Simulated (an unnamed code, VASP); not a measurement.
# FeCo (Wairauite): VASP beside the unnamed code

One calculation is typed for both programs; each brings its own data sets and cutoff. How far apart do they land? The cell comes out of the VASP series on this material, whose earlier steps may have relaxed, scaled or displaced it; both programs get it as it stands.

Main program and level: unnamed code; plane waves, with VASP 6.6.1 beside it; relaxation of cell and atoms at LDA and relaxation of cell and atoms at PBE.

## (1) The structure

It takes space group Pm-3m (No. 221, cubic). The conventional cell has a = 2.761 Å, b = 2.761 Å, c = 2.761 Å, α = 90.00°, β = 90.00°, γ = 90.00°. Nearest to Co lie 8 Fe at 2.39 Å. Nearest to Fe lie 8 Co at 2.39 Å. Farther neighbours are not listed.

As a file:

```xyz
2
Lattice="2.7612 0.0000 0.0000 0.0000 2.7612 0.0000 0.0000 0.0000 2.7612" Properties=species:S:1:pos:R:3 pbc="T T T"
Co    0.0000    0.0000    0.0000
Fe    1.3806    1.3806    1.3806
```

## (2) VASP: relaxation of cell and atoms, LDA

The relaxed volume is the usual yardstick between codes: its relative difference is about their pressure difference at one cell divided by the bulk modulus.

Lines of VASP's logs that name or quote its potential files are left out.

INCAR

```
SYSTEM = FeCo
PREC = Accurate
ENCUT = 450
EDIFF = 1E-06
NELM = 100
ISMEAR = 1
SIGMA = 0.15
LREAL = .FALSE.
ALGO = Normal
GGA = CA
NBANDS = 18
ISPIN = 2
MAGMOM = 2 3
LASPH = .TRUE.
LMAXMIX = 4
LORBIT = 11
LWAVE = .FALSE.
LCHARG = .FALSE.
KPAR = 4
IBRION = 2
NSW = 50
ISIF = 3
EDIFFG = -0.006
```

POSCAR

```
FeCo
1.0
    2.7612287308      0.0000000000      0.0000000000
    0.0000000000      2.7612287308      0.0000000000
    0.0000000000      0.0000000000      2.7612287308
Co Fe
1 1
Direct
    0.0000000000      0.0000000000      0.0000000000
    0.5000000000      0.5000000000      0.5000000000
```

KPOINTS

```
Automatic mesh
0
Gamma
16 16 16
0 0 0
```

PAW data sets: Co and Fe (LDA family, release 64).

On the command line:

```sh
$ mpirun -np 4 vasp_std
```

Numbers of over 12 decimals in the logs are rounded to 6 here.

The program printed:

```text
[banner, memory and clock lines left out]
running    4 mpi-ranks, on    1 nodes
 distrk:  each k-point on    1 cores,    4 groups
 distr:  one band on    1 cores,    1 groups

 POSCAR found type information on POSCAR CoFe
 POSCAR found :  2 types and       2 ions
 LDA part: xc-table for (Slater(with rela. corr.)+CA(PZ))
 , standard interpolation
 POSCAR, INCAR and KPOINTS ok, starting setup
 FFT: planning ... GRIDC
 FFT: planning ... GRID_SOFT
 FFT: planning ... GRID
 WAVECAR not read
 entering main loop
       N       E                     dE             d eps       ncg     rms          rms(c)
DAV:   1     0.730629935774E+02    0.73063E+02   -0.69051E+03 12688   0.114E+03
DAV:   2    -0.162172939516E+02   -0.89280E+02   -0.80297E+02 11956   0.211E+02
DAV:   3    -0.193450845990E+02   -0.31278E+01   -0.30450E+01 12926   0.521E+01
DAV:   4    -0.193936917248E+02   -0.48607E-01   -0.48565E-01 15566   0.539E+00
DAV:   5    -0.193947227790E+02   -0.10311E-02   -0.10310E-02 13496   0.673E-01    0.171E+01
DAV:   6    -0.175217550010E+02    0.18730E+01   -0.81692E+00 12766   0.594E+01    0.846E+00
DAV:   7    -0.177937692868E+02   -0.27201E+00   -0.32861E+00 14162   0.392E+01    0.116E+01
DAV:   8    -0.173209379459E+02    0.47283E+00   -0.26171E+00 14228   0.309E+01    0.469E+00
DAV:   9    -0.172884818011E+02    0.32456E-01   -0.80134E-02 18264   0.529E+00    0.199E+00
DAV:  10    -0.172729315602E+02    0.15550E-01   -0.61675E-03 18866   0.141E+00    0.448E-01
DAV:  11    -0.172725783270E+02    0.35323E-03   -0.90806E-04 17720   0.597E-01    0.139E-01
DAV:  12    -0.172726180332E+02   -0.39706E-04   -0.54113E-05 16232   0.104E-01    0.585E-02
DAV:  13    -0.172726211134E+02   -0.30802E-05   -0.80736E-06 11070   0.651E-02    0.237E-02
DAV:  14    -0.172726207507E+02    0.36272E-06   -0.53961E-06 10428   0.433E-02
   1 F= -.17272621E+02 E0= -.17272533E+02  d E =-.172726E+02  mag=     4.2769
 curvature:   0.00 expect dE= 0.000E+00 dE for cont linesearch  0.000E+00
 trial: gam= 0.00000 g(F)=  0.000E+00 g(S)=  0.671E-06 ort = 0.000E+00 (trialstep = 0.100E+01)
 search vector abs. value=  0.671E-06
 reached required accuracy - stopping structural energy minimisation
```

From OUTCAR (step 2):

```text
ion  position               nearest neighbor table
   1  0.000  0.000  0.000-   2 2.39   2 2.39   2 2.39   2 2.39   2 2.39   2 2.39   2 2.39   2 2.39

  LATTYP: Found a simple cubic cell.
 ALAT       =     2.7612287308

 Subroutine GETGRP returns: Found 48 space group operations
 (whereof 48 operations were pure point group operations)

The static configuration has the point symmetry O_h .

 Found    165 irreducible k-points:

   k-points           NKPTS =    165   k-points in BZ     NKDIM =    165   number of bands    NBANDS=     18

   dimension x,y,z NGX =    20 NGY =   20 NGZ =   20
   dimension x,y,z NGXF=    40 NGYF=   40 NGZF=   40

   ENCUT  =  450.0 eV  33.07 Ry    5.75 a.u.   4.78  4.78  4.78*2*pi/ulx,y,z

   NELECT =      17.0000    total number of electrons

 k-points in reciprocal lattice and weights: Automatic mesh
   0.00000000  0.00000000  0.00000000       0.000
   0.06250000  0.00000000  0.00000000       0.001
   0.12500000  0.00000000  0.00000000       0.001
   0.18750000  0.00000000  0.00000000       0.001
   0.25000000  0.00000000  0.00000000       0.001
   0.31250000  0.00000000  0.00000000       0.001
   0.37500000  0.00000000  0.00000000       0.001
   0.43750000  0.00000000  0.00000000       0.001
   0.50000000  0.00000000  0.00000000       0.001
[...]
0.50000000  0.50000000  0.43750000       0.001
   0.50000000  0.50000000  0.50000000       0.000

 average (electrostatic) potential at core
       1 -79.7135       2 -41.1844

 E-fermi :   8.8527

 spin component 1
 k-point     1 :       0.0000    0.0000    0.0000
  band No.  band energies     occupation
    ...
      7       7.2287      1.00000
      8       7.2287      1.00000
      9       8.3751      1.00003
     10       8.3751      1.00003
     11       8.3751      1.00003
     12      18.5844      0.00000
     13      18.5844      0.00000
     14      18.5844      0.00000
     15      24.6770      0.00000
     16      24.6770      0.00000
    ...

 k-point     2 :       0.0625    0.0000    0.0000
  band No.  band energies     occupation
    ...
      7       7.1898      1.00000
      8       7.2440      1.00000
      9       8.3016      1.00000
     10       8.3016      1.00000
     11       8.3495      1.00001
     12      17.9758      0.00000
     13      18.7473      0.00000
     14      18.7473      0.00000
     15      24.7001      0.00000
     16      25.1395      0.00000
    ...

 k-point     3 :       0.1250    0.0000    0.0000
  band No.  band energies     occupation
    ...
      7       7.0745      1.00000
      8       7.2890      1.00000
      9       8.0975      1.00000
     10       8.0975      1.00000
     11       8.2739      1.00000
     12      16.5957      0.00000
     13      19.2189      0.00000
     14      19.2189      0.00000
     15      24.7707      0.00000
     16      26.0004      0.00000
    ...

 k-point     4 :       0.1875    0.0000    0.0000
  band No.  band energies     occupation
    ...
      7       6.8867      1.00000
      8       7.3611      1.00000
      9       7.8028      1.00000
     10       7.8028      1.00000
     11       8.1515      1.00000
     12      14.9716      0.00000
     13      19.9568      0.00000
     14      19.9568      0.00000
     15      24.8925      0.00000
     16      26.6769      0.00000
    ...

 k-point     5 :       0.2500    0.0000    0.0000
  band No.  band energies     occupation
    ...
      7       6.6331      1.00000
      8       7.4589      1.00000
      9       7.4633      1.00000
     10       7.4633      1.00000
     11       7.9877      1.00000
     12      13.3385      0.00000
     13      20.9111      0.00000
     14      20.9111      0.00000
     15      25.0716      0.00000
     16      27.1211      0.00000
    ...

 k-point     6 :       0.3125    0.0000    0.0000
  band No.  band energies     occupation
    ...
      7       6.3539      1.00000
      8       7.1180      1.00000
      9       7.1180      1.00000
     10       7.5873      1.00000
     11       7.7897      1.00000
     12      11.8093     -0.00000
     13      22.0370      0.00000
     14      22.0370      0.00000
     15      25.3165      0.00000
     16      27.4829      0.00000
    ...

  Total        0.0030456      0.0030456      0.0030456     -0.0000000      0.0000000      0.0000000
  in kB        0.2317775      0.2317775      0.2317775     -0.0000000      0.0000000      0.0000000
  external PRESSURE =       0.2317775 kB  Pullay stress =       0.0000000 kB

  energy-cutoff  :      450.00
  volume of cell :       21.05
      direct lattice vectors                 reciprocal lattice vectors
     2.761228731  0.000000000  0.000000000     0.362157611  0.000000000  0.000000000
     0.000000000  2.761228731  0.000000000     0.000000000  0.362157611  0.000000000
     0.000000000  0.000000000  2.761228731     0.000000000  0.000000000  0.362157611

 POSITION                                       TOTAL-FORCE (eV/Angst)
 -----------------------------------------------------------------------------------
      0.00000      0.00000      0.00000         0.000000      0.000000      0.000000
      1.38061      1.38061      1.38061         0.000000      0.000000      0.000000
 -----------------------------------------------------------------------------------
    total drift:                               -0.000000      0.000000     -0.000000

  FREE ENERGIE OF THE ION-ELECTRON SYSTEM (eV)
  ---------------------------------------------------
  free  energy   TOTEN  =       -17.2726207507 eV

  energy  without entropy=      -17.2723587671  energy(sigma->0) =      -17.27253342

 reached required accuracy - stopping structural energy minimisation

 total charge
# of ion       s       p       d       tot
------------------------------------------
    1        0.522   0.576   7.315   8.414
    2        0.506   0.594   6.265   7.366
--------------------------------------------------
tot          1.029   1.170  13.581  15.779

 magnetization (x)
# of ion       s       p       d       tot
------------------------------------------
    1       -0.005  -0.032   1.731   1.694
    2       -0.006  -0.028   2.571   2.538
--------------------------------------------------
tot         -0.011  -0.060   4.303   4.232

[... 6 further parts left out ...]
```

The magnetic state follows from one typed start and may not be the lowest. The run keeps the 48 symmetry operations of its start, so it cannot find a distortion of lower symmetry.

## (3) the unnamed code: relaxation of cell and atoms, LDA

The unnamed code runs on its default PAW (the set named soft_2) files.

The same cell, functional (in two slightly different forms), mesh and smearing now go to the unnamed code, which takes its cutoff from its data sets.

input.yaml

```yaml
crystal:
  lattice:
    - [2.7612287308, 0.0, 0.0]
    - [0.0, 2.7612287308, 0.0]
    - [0.0, 0.0, 2.7612287308]
  atoms:
    - { symbol: Co, position: [0.0, 0.0, 0.0], spin: 2.0 }
    - { symbol: Fe, position: [0.5, 0.5, 0.5], spin: 3.0 }
hamiltonian:
  xc: lda
  pseudopotentials: { kind: paw }
magnetization:
  spin_polarized: true
kpoints:
  mp_grid: { grid: [16, 16, 16] }
scf:
  occupations: { method: methfessel_paxton, width: 0.15 }
relax:
  f_tol: 0.01
  max_steps: 60
  cell: { stress_tol: 0.05 }
output:
  forces: true
  stress: true
```

On the command line:

```sh
$ dft run input.yaml --threads 4 --pin off --max-ram 9216MiB --backend cpu --events-out ev --progress --plain --runs-dir out
```

The program printed:

```text
Engine: dft, aarch64-unknown-linux-gnu
Pseudopotentials: kind: paw
Pseudopotential: Co, paw, valence charge 17, recommended cutoff 420 eV (normal), Co.paw
Pseudopotential: Fe, paw, valence charge 16, recommended cutoff 420 eV (normal), Fe.paw
Functional definition: SPW92
  exchange = slater_x
  correlation = pw_c
Crystal: 2 atoms, lattice volume = 21.053 Å³
Basis set: ecut = 420 eV, 437 PW (Γ)
Bands: 23, of which v1, the nominal top of the filled ones, is band 17 counted from 1 (16 counted from 0)
Symmetry: 48 space group operations
Space group: Pm-3m (ITA 221), of the structure as read, at distance tolerance 2.8e-5 Å
Magnetic group: BNS 221.92 (UNI 1594), of the structure as read, at distance tolerance 2.8e-5 Å
k-points: 165 of 4096
Non-local potential: Co, projectors of the file, l = 0: 3, l = 1: 2, l = 2: 3, l = 3: 1
Non-local potential: Fe, projectors of the file, l = 0: 3, l = 1: 2, l = 2: 3, l = 3: 1
PAW form: soft (Blöchl's): semilocal exchange-correlation on the pseudo side does not see the compensation charge
PAW frozen core: Co, regenerated for the run's functional, and the local potential with it (the file was generated under x = pbe(κ = 0.804, μ = 0.219515), c = pbe(β = 0.066725))
PAW frozen core: Fe, regenerated for the run's functional, and the local potential with it (the file was generated under x = pbe(κ = 0.804, μ = 0.219515), c = pbe(β = 0.066725))
PAW one-centre angular grid: Co, 590 points (default); XC on 64 Gauss nodes
PAW one-centre angular grid: Fe, 590 points (default); XC on 64 Gauss nodes
Initial density: superposition of atomic densities (chi_scale 0.1, normalization cell)
Starting moments: Σ|m| = 5 μB on 2 of 2 sites
Initial wavefunctions: pseudopotential atomic-orbital guess
Functional: x = slater, c = lda
SCF iter   1: F=—  HF=-9482.346038 eV  |F-HF|=—  |Δ(HF+E_count)|=         —  Δρ=1.01e-1 (↑6.15e-2 ↓1.01e-1)  dr2=3.07e0  dr2_m=1.70e-1  M=4.584 μB ∫|m|=4.631 μB  β_m=0.30  ethr=3.10e-3  ⟨swp⟩=4.6  Hψ=27623  notcnv=0
Mixer restart at iter 1: flushing history
preconditioner: auto → none  [metal: Δε(μ)=0.004 eV  Ē_g=9.367 eV  σ=0.150 eV  W_gap=0.02  n_scr=6 (ndim 8)  ℏωp=33.4 eV  f_vac=0.000  D(μ)=1.34/eV (n_scr^D=18)  sad-step TF]
SCF iter   2: F=—  HF=-9481.365677 eV  |F-HF|=—  |Δ(HF+E_count)|=   9.80e-1  Δρ=4.49e-2 (↑1.56e-2 ↓4.49e-2)  dr2=3.38e-1  dr2_m=1.04e-1  M=4.578 μB ∫|m|=4.646 μB  β_m=0.37  ethr=3.10e-3  ⟨swp⟩=2.8  Hψ=15671  notcnv=0  defer=400
SCF iter   3: F=—  HF=-9481.974752 eV  |F-HF|=—  |Δ(HF+E_count)|=   6.09e-1  Δρ=1.56e-2 (↑1.56e-2 ↓1.50e-2)  dr2=4.04e-2  dr2_m=2.86e-2  M=4.506 μB ∫|m|=4.604 μB  β_m=0.45  ethr=1.03e-3  ⟨swp⟩=2.1  Hψ=10857  notcnv=0  defer=400
SCF iter   4: F=—  HF=-9482.365824 eV  |F-HF|=—  |Δ(HF+E_count)|=         —  Δρ=2.36e-2 (↑1.60e-2 ↓2.36e-2)  dr2=2.02e-1  dr2_m=1.07e-2  M=4.393 μB ∫|m|=4.495 μB  β_m=0.45  ethr=1.22e-4  ⟨swp⟩=2.1  Hψ=14594  notcnv=0  defer=394
Mixer restart at iter 4: flushing history
SCF iter   5: F=—  HF=-9482.603570 eV  |F-HF|=—  |Δ(HF+E_count)|=   2.38e-1  Δρ=2.75e-2 (↑2.17e-2 ↓2.75e-2)  dr2=3.70e-1  dr2_m=5.14e-3  M=4.374 μB ∫|m|=4.489 μB  β_m=0.30  ethr=1.22e-4  ⟨swp⟩=2.4  Hψ=15841  notcnv=0  defer=361
SCF iter   6: F=—  HF=-9482.562180 eV  |F-HF|=—  |Δ(HF+E_count)|=   4.14e-2  Δρ=5.89e-3 (↑3.82e-3 ↓5.89e-3)  dr2=4.51e-3  dr2_m=3.24e-3  M=4.369 μB ∫|m|=4.481 μB  β_m=0.45  ethr=1.22e-4  ⟨swp⟩=2.0  Hψ=16577  notcnv=0  defer=338
SCF iter   7: F=—  HF=-9482.662611 eV  |F-HF|=—  |Δ(HF+E_count)|=   1.00e-1  Δρ=3.69e-3 (↑1.32e-3 ↓3.69e-3)  dr2=2.19e-3  dr2_m=7.61e-4  M=4.334 μB ∫|m|=4.455 μB  β_m=0.65  ethr=1.37e-5  ⟨swp⟩=2.0  Hψ=14662  notcnv=0  defer=337
SCF iter   8: F=—  HF=-9482.671126 eV  |F-HF|=—  |Δ(HF+E_count)|=   8.52e-3  Δρ=3.75e-3 (↑3.75e-3 ↓3.18e-3)  dr2=5.44e-3  dr2_m=1.58e-4  M=4.310 μB ∫|m|=4.436 μB  β_m=0.50  ethr=6.65e-6  ⟨swp⟩=2.1  Hψ=14707  notcnv=0  defer=296
SCF iter   9: F=—  HF=-9482.672225 eV  |F-HF|=—  |Δ(HF+E_count)|=   1.10e-3  Δρ=1.45e-3 (↑1.45e-3 ↓1.13e-3)  dr2=7.31e-4  dr2_m=3.14e-5  M=4.315 μB ∫|m|=4.440 μB  β_m=0.75  ethr=6.65e-6  ⟨swp⟩=2.1  Hψ=11471  notcnv=0  defer=317
SCF iter  10: F=—  HF=-9482.672413 eV  |F-HF|=—  |Δ(HF+E_count)|=   1.88e-4  Δρ=2.95e-4 (↑2.95e-4 ↓1.46e-4)  dr2=2.37e-5  dr2_m=1.32e-6  M=4.317 μB ∫|m|=4.442 μB  β_m=0.71  ethr=2.21e-6  ⟨swp⟩=2.2  Hψ=10584  notcnv=0  defer=323
SCF iter  11: F=—  HF=-9482.662660 eV  |F-HF|=—  |Δ(HF+E_count)|=         —  Δρ=1.16e-3 (↑8.46e-4 ↓1.16e-3)  dr2=3.38e-5  dr2_m=1.87e-4  M=4.333 μB ∫|m|=4.456 μB  β_m=0.71  ethr=7.18e-8  ⟨swp⟩=2.0  Hψ=12657  notcnv=0  defer=324
Mixer restart at iter 11: flushing history
iteration 11: the input's own smearing fills from here on; a Gaussian of 0.15 eV has filled iterations ahead of it
SCF iter  12: F=—  HF=-9482.662797 eV  |F-HF|=—  |Δ(HF+E_count)|=   1.37e-4  S|Δr|=    0.00e0  Δρ=2.39e-3 (↑1.09e-3 ↓2.39e-3)  dr2=1.90e-3  dr2_m=1.76e-4  M=4.334 μB ∫|m|=4.458 μB  β_m=0.54  ethr=7.18e-8  ⟨swp⟩=2.1  Hψ=12588  notcnv=0  defer=324  recentre
SCF iter  13: F=—  HF=-9482.662847 eV  |F-HF|=—  |Δ(HF+E_count)|=   4.99e-5  S|Δr|=    0.00e0  Δρ=3.12e-3 (↑1.13e-3 ↓3.12e-3)  dr2=3.01e-3  dr2_m=2.58e-4  M=4.334 μB ∫|m|=4.457 μB  β_m=0.29  ethr=7.18e-8  ⟨swp⟩=2.6  Hψ=13401  notcnv=0  defer=324
SCF iter  14: F=—  HF=-9482.662692 eV  |F-HF|=—  |Δ(HF+E_count)|=   1.55e-4  S|Δr|=    0.00e0  Δρ=4.87e-4 (↑1.30e-4 ↓4.87e-4)  dr2=2.37e-5  dr2_m=1.68e-5  M=4.335 μB ∫|m|=4.458 μB  β_m=0.33  ethr=7.18e-8  ⟨swp⟩=2.0  Hψ=13098  notcnv=0  defer=322
SCF iter  15: F=—  HF=-9482.662691 eV  |F-HF|=—  |Δ(HF+E_count)|=   1.53e-6  S|Δr|=    0.00e0  Δρ=1.46e-4 (↑3.14e-5 ↓1.46e-4)  dr2=3.01e-6  dr2_m=1.43e-6  M=4.336 μB ∫|m|=4.459 μB  β_m=0.67  ethr=7.18e-8  ⟨swp⟩=2.0  Hψ=9490  notcnv=0  defer=321
SCF iter  16: F=—  HF=-9482.662691 eV  |F-HF|=—  |Δ(HF+E_count)|=   1.35e-7  S|Δr|=    0.00e0  Δρ=9.14e-5 (↑1.21e-5 ↓9.14e-5)  dr2=1.86e-6  dr2_m=3.16e-7  M=4.336 μB ∫|m|=4.459 μB  β_m=0.83  ethr=9.13e-9  ⟨swp⟩=1.0  Hψ=7262  notcnv=0  defer=321
SCF iter  17: F=-9482.662691 eV  HF=-9482.662691 eV  |F-HF|=1.04e-8  |Δ(HF+E_count)|=   9.07e-8  S|Δr|=    0.00e0  Δρ=7.20e-6 (↑1.91e-6 ↓7.20e-6)  dr2=1.16e-8  dr2_m=2.51e-9  M=4.336 μB ∫|m|=4.460 μB  ethr=3.03e-10  ⟨swp⟩=3.1  Hψ=24530  notcnv=0
SCF 1 converged in 17 iterations: F = -9482.662691 eV  dr2 = 1.16e-8
  greatest PAW one-centre occupation: 1.003 electrons in one spin orbital (limit 2), on the Fe atom at site 1 (counted from 0), in its partial waves of l = 1
relax step   1: F+E_penalty+E_count = -9482.66269070 eV  Δ(F+E_penalty+E_count) = +0.000e0 eV  max|allowed force component| = 5.417e-29 eV/Å  Δτ_max = 0.0000 Å  P = +1.069 GPa  Ω = 21.053 Å³  (17 SCF iters, dr2 threshold 1.00e-7 eV, accepted)
[...]
relax step   2: F+E_penalty+E_count = -9482.66285357 eV  Δ(F+E_penalty+E_count) = -1.629e-4 eV  max|allowed force component| = 5.548e-29 eV/Å  Δτ_max = 0.0000 Å  P = +0.457 GPa  Ω = 21.103 Å³  energy of the carried Pulay correction = -7.783e-5 eV  (7 SCF iters, dr2 threshold 2.00e-7 eV, accepted)
[...]
relax step   3: F+E_penalty+E_count = -9482.66284953 eV  Δ(F+E_penalty+E_count) = +4.038e-6 eV  max|allowed force component| = 4.076e-30 eV/Å  Δτ_max = 0.0000 Å  P = +0.002 GPa  Ω = 21.141 Å³  energy of the carried Pulay correction = -1.361e-4 eV  (7 SCF iters, dr2 threshold 2.00e-7 eV, accepted)
[...]
relax step   4: F+E_penalty+E_count = -9482.66297961 eV  Δ(F+E_penalty+E_count) = -1.301e-4 eV  max|allowed force component| = 3.024e-30 eV/Å  Δτ_max = 0.0000 Å  P = +0.018 GPa  Ω = 21.141 Å³  stress off target by 1.75e-2 GPa  SCF on the basis re-selected at this cell (its energy is not comparable with the rows above)  (7 SCF iters)
basis re-selected at this cell: Δ(F+E_penalty+E_count) = -1.301e-4 eV, ΔP = +0.015 GPa vs the last step (what re-selecting the basis moved, of the pressure what is left beyond the Pulay correction that the steps carried, after the strain that the cell walked since its last selection, with what the two solves' SCF thresholds leave and, on support functions, any second-order correction that the steps lacked; it is no m [...]
SCF converged after 7 iterations
Stability not checked: this state was not tested for a lower state beside it, because cold or Methfessel-Paxton smearing, or corrected tetrahedra, fill the levels in a way that the test cannot read (fill_not_monotonic; see scf.lower_state_search)
Magnetization: 4.3417 μB (18.6708 up, 14.3292 down)
Absolute magnetization: 4.4669 μB (∫|ρ↑−ρ↓|, with the PAW one-centre terms)
Spin contamination: 0.0462 ħ² per cell (⟨S²⟩ above its minimum at these occupations)
Per-site moments (μB) at R_I (Å): [(1.761399, 0.987790), (2.600157, 0.987790)]
Free energy (F): -9482.662980 eV
Harris-Foulkes:  -9482.662980 eV  (|F-HF|=9.09e-12)
Internal energy: -9482.663597 eV  (E = F + TS)
E sigma→0 (E₀):  -9482.663134 eV
Entropy (-TS):   0.000617 eV (0.309 meV/atom)
Fermi energy:    19.796445 eV
--- Per-component energies (eV) ---
  E_band       = -426.127968
  E_kinetic    = 807.005930
  E_local      = -4783.259469  (includes V_loc(G=0)·N_el)
  E_nonlocal   = 682.986474
  E_hartree    = 2006.633139
  E_xc         = -275.760436
  E_vxc        = -357.548188  (∫ρ·V_xc dr)
  E_paw        = -2758.800224  (= ΣΔE_a)
  E_vpaw       = -788.579904  (= ΣTr[D̂ρ^β])
  E_aug_tail   = 0.001012  (compensation charges beyond the density's cutoff)
  E_ewald      = -5162.289808
  E_core_change = 0.819786  (= ΣΔE_core)
  E_smearing   = 0.000617  (= −TS)
  E_closure    = 0.000000  (closes the sum)
  Σ components = -9482.662980   (vs F -9482.662980, Δ=0.00e0)
--- Forces (eV/Å), atoms counted from 1 ---
  atom   1  Co     0.00000000     0.00000000    -0.00000000
  atom   2  Fe     0.00000000     0.00000000     0.00000000
  max |Σ_I F_I| component: 6.57e-30 eV/Å
--- Stress (GPa, compression-positive) ---
        0.017506      -0.000000      -0.000000
       -0.000000       0.017506      -0.000000
       -0.000000      -0.000000       0.017506
  P = ⅓ Tr σ = 0.0175 GPa (0.175 kbar)
--- Relaxed structure (3 steps of the walk, 3 accepted, 1 SCFs on fresh bases) ---
  F+E_penalty+E_count = -9482.66297961 eV   max|allowed force component| = 3.024e-30 eV/Å   (the final SCF, on the basis selected at the relaxed cell)
  cell:  # Å, volume = 21.1412 Å³
    - [2.765096, 0, 0]
    - [0, 2.765096, 0.0]
    - [0, 0.0, 2.765096]
  atoms:
    - { symbol: Co, position: [0, 0, 0] }
    - { symbol: Fe, position: [0.5, 0.5, 0.5] }
```

It took 20 s on 4 threads of Arm Neoverse N1, shared host; peak memory 0.44 GiB.

[end of part 1 of 2]

[Lines on the potential files, build, host, timing and source positions are cut from VASP's logs without a mark.]

[Logs are printed without paths, hosts, clocks, repeated set-up lines and the standing remarks that a program may print on its own settings, such as how far it seeks lower states.]

[Hosts, paths, dates, database ids (printed as entryN), source tags and the programs' standing remarks are cut or masked in the printed files.]
